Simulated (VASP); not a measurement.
# LuC2 (I4/mmm) in VASP: electric field gradients with LDA

Aim: the electric field gradients of LuC2 with LDA.

All numbers are computed with VASP 6.6.1; they aren't measurements. Logs are shortened: lines on timing, memory, paths and dates and some standing lists are left out, and cuts for length are marked.

### 1 The crystal as given

It takes space group I4/mmm (No. 139, tetragonal). Conventional cell: a = 3.566 Å, b = 3.566 Å, c = 6.058 Å, α = 90.00°, β = 90.00°, γ = 90.00°. Around Lu (site symmetry 4/mmm) lie 10 C at 2.38 to 2.60 Å. C (site symmetry 4mm) has 1 C at 1.31 Å as nearest neighbours.

The cell comes from a database or a generator and needn't be the stable form of this composition.

### 2 Electric field gradients, LDA

Input file INCAR:

```
SYSTEM = LuC2
PREC = Accurate ; ENCUT = 520
EDIFF = 1E-8 ; ISMEAR = -1
SIGMA = 0.08 ; LREAL = .False.
LASPH = .True. ; NELM = 100
ALGO = Normal ; ISIF = 2
LWAVE = .False. ; LCHARG = .False.
GGA = CA ; LEFG = .True.
NBANDS = 24
```

Input file KPOINTS:

```
regular mesh
0
Gamma
  14 14 14
  0 0 0
```

Input file POSCAR:

```
LuC2
1.0
   -1.7829560000      1.7829560000      3.0289500000
    1.7829560000     -1.7829560000      3.0289500000
    1.7829560000      1.7829560000     -3.0289500000
Lu C
1 2
Direct
    0.0000000000      0.0000000000      0.0000000000
    0.6079370000      0.6079370000      0.0000000000
    0.3920630000      0.3920630000      0.0000000000
```

Potentials or basis: VASP PAW PBE potentials, release 64 (Lu, C).

The run is started by

```sh
$ cat potpaw_PBE.64/Lu/POTCAR potpaw_PBE.64/C/POTCAR > POTCAR
$ mpirun -np 1 vasp_std > vasp.out
```

OUTCAR:

```text
SYSTEM = LuC2
   PREC = Accurate
   ENCUT = 520
   EDIFF = 1E-8
   ISMEAR = -1
   LREAL = .False.
   LASPH = .True.
   NELM = 100
   ISIF = 2
   GGA = CA

 ion  position               nearest neighbor table
   1  0.000  0.000  0.000-   2 2.38   3 2.38   2 2.60   3 2.60   2 2.60   2 2.60   2 2.60   3 2.60
                             3 2.60   3 2.60
   2  0.608  0.608  0.000-   3 1.31   1 2.38   1 2.60   1 2.60   1 2.60   1 2.60
   3  0.392  0.392  0.000-   2 1.31   1 2.38   1 2.60   1 2.60   1 2.60   1 2.60

  LATTYP: Found a body centered tetragonal cell.
 ALAT       =     3.5659120000
 C/A-ratio  =     1.6988360902

  Lattice vectors:

 A1 = (  -1.7829560000,   1.7829560000,   3.0289500000)
 A2 = (   1.7829560000,  -1.7829560000,   3.0289500000)
 A3 = (   1.7829560000,   1.7829560000,  -3.0289500000)

Analysis of symmetry for initial positions (statically):
=====================================================================
 Subroutine PRICEL returns:
 Original cell was already a primitive cell.

 Routine SETGRP: Setting up the symmetry group for a
 body centered tetragonal supercell.

 Subroutine GETGRP returns: Found 16 space group operations
 (whereof 16 operations were pure point group operations)
 out of a pool of 16 trial point group operations.

The static configuration has the point symmetry D_4h.

Analysis of symmetry for dynamics (positions and initial velocities):
=====================================================================
 Subroutine PRICEL returns:
 Original cell was already a primitive cell.

 Routine SETGRP: Setting up the symmetry group for a
 body centered tetragonal supercell.

 Subroutine GETGRP returns: Found 16 space group operations
 (whereof 16 operations were pure point group operations)
 out of a pool of 16 trial point group operations.

The dynamic configuration has the point symmetry D_4h.

 Subroutine INISYM returns: Found 16 space group operations
 (whereof 16 operations are pure point group operations),
 and found     1 'primitive' translations

----------------------------------------------------------------------------------------

                                     Primitive cell

  volume of cell :      38.5153

  direct lattice vectors                    reciprocal lattice vectors
    -1.782956000  1.782956000  3.028950000     0.000000000  0.280433168  0.165073705
     1.782956000 -1.782956000  3.028950000     0.280433168  0.000000000  0.165073705
     1.782956000  1.782956000 -3.028950000     0.280433168  0.280433168  0.000000000

  length of vectors
     3.941116885  3.941116885  3.941116885     0.325410648  0.325410648  0.396592390

  position of ions in fractional coordinates (direct lattice)
     0.000000000  0.000000000  0.000000000
     0.607937000  0.607937000  0.000000000
     0.392063000  0.392063000  0.000000000

  ion indices of the primitive-cell ions
   primitive index   ion index
                 1           1
                 2           2
                 3           3

----------------------------------------------------------------------------------------

 KPOINTS: regular mesh

Automatic generation of k-mesh.
 Grid dimensions read from file:
 generate k-points for:   14   14   14

 Generating k-lattice:

  Cartesian coordinates                     Fractional coordinates (reciprocal lattice)
     0.000000000  0.020030941  0.011790979     0.071428571 -0.000000000  0.000000000
     0.020030941  0.000000000  0.011790979    -0.000000000  0.071428571  0.000000000
     0.020030941  0.020030941  0.000000000     0.000000000  0.000000000  0.071428571

  Length of vectors
     0.023243618  0.023243618  0.028328028

  Shift w.r.t. Gamma in fractional coordinates (k-lattice)
     0.000000000  0.000000000  0.000000000

 Subroutine IBZKPT returns following result:
 ===========================================

 Found    244 irreducible k-points:

 Following reciprocal coordinates:
            Coordinates               Weight
  0.000000  0.000000  0.000000      1.000000
  0.071429  0.000000 -0.000000      8.000000
  0.142857  0.000000 -0.000000      8.000000
  0.214286  0.000000  0.000000      8.000000
  0.285714 -0.000000  0.000000      8.000000
  0.357143  0.000000  0.000000      8.000000
[... 16 lines left out ...]
  0.214286  0.142857  0.000000     16.000000
  0.285714  0.142857  0.000000     16.000000
 [... further k-points ...]
   k-points           NKPTS =    244   k-points in BZ     NKDIM =    244   number of bands    NBANDS=     24
   number of dos      NEDOS =    301   number of ions     NIONS =      3
   total plane-waves  NPLWV =  27000
   dimension x,y,z NGX =    30 NGY =   30 NGZ =   30
   dimension x,y,z NGXF=    60 NGYF=   60 NGZF=   60
   ions per type =               1   2
   NGX,Y,Z   is equivalent  to a cutoff of  12.65, 12.65, 12.65 a.u.
   NGXF,Y,Z  is equivalent  to a cutoff of  25.31, 25.31, 25.31 a.u.
 SYSTEM =  LuC2
   PREC   = accura    normal or accurate (medium, high low for compatibility)
   ISTART =      0    job   : 0-new  1-cont  2-samecut
   ICHARG =      2    charge: 1-file 2-atom 10-const
   ISPIN  =      1    spin polarized calculation?
   LNONCOLLINEAR =      F non collinear calculations
   LSORBIT =      F    spin-orbit coupling
   LASPH  =      T    aspherical Exc in radial PAW
   ENCUT  =  520.0 eV  38.22 Ry    6.18 a.u.   7.33  7.33  7.33*2*pi/ulx,y,z
   NELM   =    100;   NELMIN=  2; NELMDL= -5     # of ELM steps
   EDIFF  = 0.1E-07   stopping-criterion for ELM
   LREAL  =      F    real-space projection
   EDIFFG = 0.1E-06   stopping-criterion for IOM
   NSW    =      0    number of steps for IOM
   IBRION =     -1    ionic relax: 0-MD 1-quasi-New 2-CG
   NFREE  =      0    steps in history (QN), initial steepest desc. (CG)
   ISIF   =      2    stress and relaxation
   ISYM   =      2    0-nonsym 1-usesym 2-fastsym
   POTIM  = 0.5000    time-step for ionic-motion
   TEBEG  =    0.0;   TEEND  =   0.0 temperature during run
   PSTRESS=    0.0 pullay stress
   NELECT =      33.0000    total number of electrons
   NUPDOWN=      -1.0000    fix difference up-down
   EMIN   =  10.00;   EMAX   =-10.00  energy-range for DOS
   EFERMI =   0.00;   METHOD = LEGACY
   ISMEAR =    -1;   SIGMA  =   0.08  broadening in eV -4-tet -1-fermi 0-gaus
   EFERMI_NEDOS =   21; number of points for ismear=-14 and -15
   IALGO  =     38    algorithm
   IMIX   =      4    mixing-type and parameters
     AMIX     =   0.40;   BMIX     =  1.00
     AMIX_MAG =   1.60;   BMIX_MAG =  1.00
  volume/ion in A,a.u.               =      12.84        86.64
  Fermi-wavevector in a.u.,A,eV,Ry     =   1.554897  2.938330 32.894880  2.417705
  Thomas-Fermi vector in A             =   2.658917
   LORBIT       =      0    0 simple, 1 ext, 2 COOP (PROOUT), +10 PAW based schemes
   GGA     = CA    functional components
   LHFCALC =     F    Hartree Fock is set to
   AEXX    =    0.0000 exact exchange contribution
   IVDW    =     0    specifies the selected vdW correction
   LEPSILON=     F    determine dielectric tensor
   LRPA    =     F    only Hartree local field effects (RPA)
 non-spin polarized calculation
  energy-cutoff  :      520.00
  volume of cell :       38.52
 maximum number of plane-waves:      1056
 NGX is ok and might be reduce to    30
   NGX = 15   NGY = 15   NGZ = 15

 number of electron      32.9999992 magnetization

 Free energy of the ion-electron system (eV)
  ---------------------------------------------------
  ext. energy  EPLUGINS =         0.00000000
  ---------------------------------------------------
  free energy    TOTEN  =       -25.93019581 eV

  energy without entropy =      -25.91553069  energy(sigma->0) =      -25.92286325

 E-fermi :   4.2722     XC(G=0): -12.0620

 val. band max:        4.2608896136   @ k =  -0.2857  -0.4286   0.2857
 cond. band min:       4.2729435977   @ k =  -0.4286   0.5000   0.3571
 fundamental gap:      0.0120539841
 Fermi energy:         4.2721660078

 k-point     1 :       0.0000    0.0000    0.0000
  band No.  band energies     occupation
      1     -51.6228      2.00000
      2     -22.5158      2.00000
      3     -22.5158      2.00000
      4     -22.2828      2.00000
      5     -11.6114      2.00000
      6      -2.0402      2.00000
[... 16 lines left out ...]
     23      13.1603      0.00000
     24      13.1603      0.00000

 k-point     2 :       0.0714    0.0000   -0.0000
  band No.  band energies     occupation
      1     -51.6223      2.00000
      2     -22.5317      2.00000
      3     -22.5153      2.00000
      4     -22.2871      2.00000
      5     -11.5608      2.00000
      6      -2.1685      2.00000
[... 16 lines left out ...]
     23      12.9681      0.00000
     24      13.0193      0.00000

 k-point     3 :       0.1429    0.0000   -0.0000
  band No.  band energies     occupation
      1     -51.6207      2.00000
      2     -22.5763      2.00000
      3     -22.5139      2.00000
      4     -22.2985      2.00000
      5     -11.4171      2.00000
      6      -2.4578      2.00000
[... 16 lines left out ...]
     23      12.5995      0.00000
     24      13.6450      0.00000

 k-point     4 :       0.2143    0.0000    0.0000
  band No.  band energies     occupation
      1     -51.6185      2.00000
      2     -22.6410      2.00000
      3     -22.5118      2.00000
      4     -22.3135      2.00000
      5     -11.2040      2.00000
      6      -2.8156      2.00000
[... 16 lines left out ...]
     23      11.9208      0.00000
     24      13.3376      0.00000

 k-point     5 :       0.2857   -0.0000    0.0000
  band No.  band energies     occupation
      1     -51.6160      2.00000
      2     -22.7123      2.00000
      3     -22.5095      2.00000
      4     -22.3288      2.00000
      5     -10.9584      2.00000
      6      -3.1907      2.00000
[... 451 lines left out ...]
 k-point    22 :       0.1429    0.1429    0.0000
  band No.  band energies     occupation
      1     -51.6182      2.00000
      2     -22.5925      2.00000
      3     -22.5622      2.00000
      4     -22.3242      2.00000
      5     -11.2070      2.00000
      6      -3.0012      2.00000
[... 16 lines left out ...]
     23      12.5285      0.00000
     24      12.7277      0.00000

 k-point    23 :       0.2143    0.1429    0.0000
  band No.  band energies     occupation
      1     -51.6160      2.00000
      2     -22.6458      2.00000
      3     -22.5690      2.00000
      4     -22.3379      2.00000
      5     -11.0274      2.00000
      6      -3.2461      2.00000
[... 16 lines left out ...]
     23      12.0269      0.00000
     24      12.3853      0.00000

 k-point    24 :       0.2857    0.1429    0.0000
  band No.  band energies     occupation
      1     -51.6137      2.00000
      2     -22.7114      2.00000
      3     -22.5657      2.00000
      4     -22.3493      2.00000
      5     -10.8411      2.00000
      6      -3.4448      2.00000
[... 16 lines left out ...]
     23      11.5763      0.00000
     24      12.2824      0.00000

 [... further k-points ...]
[... 5 lines left out ...]
  --------------------------------------------------------------------------------------
  -------------------------------------------------------------------------------------
  Total       -1.7614004     -1.7614004     -2.5394207      0.0000000      0.0000000      0.0000000
  in kB      -73.2715408    -73.2715408   -105.6359872      0.0000000      0.0000000      0.0000000
  external PRESSURE =     -84.0596896 kB  Pullay stress =       0.0000000 kB

 VOLUME and BASIS-vectors are now :
 -----------------------------------------------------------------------------
  energy-cutoff  :      520.00
  volume of cell :       38.52
      direct lattice vectors                 reciprocal lattice vectors
    -1.782956000  1.782956000  3.028950000     0.000000000  0.280433168  0.165073705
     1.782956000 -1.782956000  3.028950000     0.280433168  0.000000000  0.165073705
     1.782956000  1.782956000 -3.028950000     0.280433168  0.280433168  0.000000000

 POSITION                                       TOTAL-FORCE (eV/Angst)
 -----------------------------------------------------------------------------------
      0.00000      0.00000      0.00000        -0.000000     -0.000000     -0.000000
      0.00000      0.00000      3.68282         0.000000      0.000000     -0.288976
      0.00000      0.00000      2.37508        -0.000000     -0.000000      0.288976
 -----------------------------------------------------------------------------------
    total drift:                                0.000000      0.000000      0.000000

  FREE ENERGIE OF THE ION-ELECTRON SYSTEM (eV)
  ---------------------------------------------------
  free  energy   TOTEN  =       -25.9301958088 eV

  energy  without entropy=      -25.9155306907  energy(sigma->0) =      -25.92286325

 Electric field gradients (V/A^2)
---------------------------------------------------------------------
 ion       V_xx      V_yy      V_zz      V_xy      V_xz      V_yz
---------------------------------------------------------------------
   1     152.513   152.513  -305.026     0.001     0.002     0.002
   2      31.427    31.427   -62.854    -0.000    -0.000    -0.000
   3      31.427    31.427   -62.854    -0.000    -0.000    -0.000
---------------------------------------------------------------------

 Electric field gradients after diagonalization (V/A^2)
 (convention: |V_zz| > |V_xx| > |V_yy|)
----------------------------------------------------------------------
 ion       V_xx      V_yy      V_zz     asymmetry (V_yy - V_xx)/ V_zz
----------------------------------------------------------------------
   1     152.514   152.511  -305.026       0.000
   2      31.427    31.427   -62.854       0.000
   3      31.427    31.427   -62.854       0.000
----------------------------------------------------------------------

           NMR quadrupolar parameters

 Cq : quadrupolar parameter    Cq=e*Q*V_zz/h
 eta: asymmetry parameters     (V_yy - V_xx)/ V_zz
 Q  : nuclear electric quadrupole moment in mb (millibarn)
----------------------------------------------------------------------
 ion       Cq(MHz)       eta       Q (mb)
----------------------------------------------------------------------
   1      -0.738       0.000       1.000
   2      -0.152       0.000       1.000
   3      -0.152       0.000       1.000
----------------------------------------------------------------------
```

It took 2 min on 1 thread of Intel Xeon 6975P-C (Granite Rapids), shared host; peak memory 0.33 GiB.

Results:

- Free energy: -25.9302 eV
- Pressure: -8.4 GPa
- Largest force: 0.289 eV/Å
- Band gap on the k mesh: none (metal or under the smearing width)

Forces in eV/Å, atoms in the order of the input:
```
Lu   0.000  0.000  0.000
C    0.000  0.000 -0.289
C    0.000  0.000  0.289
```

Electric field gradients, principal values (V/Å²):
```csv
atom,Vxx,Vyy,Vzz
1 Lu,152.511,152.514,-305.026
2 C,31.427,31.427,-62.854
3 C,31.427,31.427,-62.854
```

Caveat: the PAW data sets were made with another functional, which shifts forces and pressure a little.
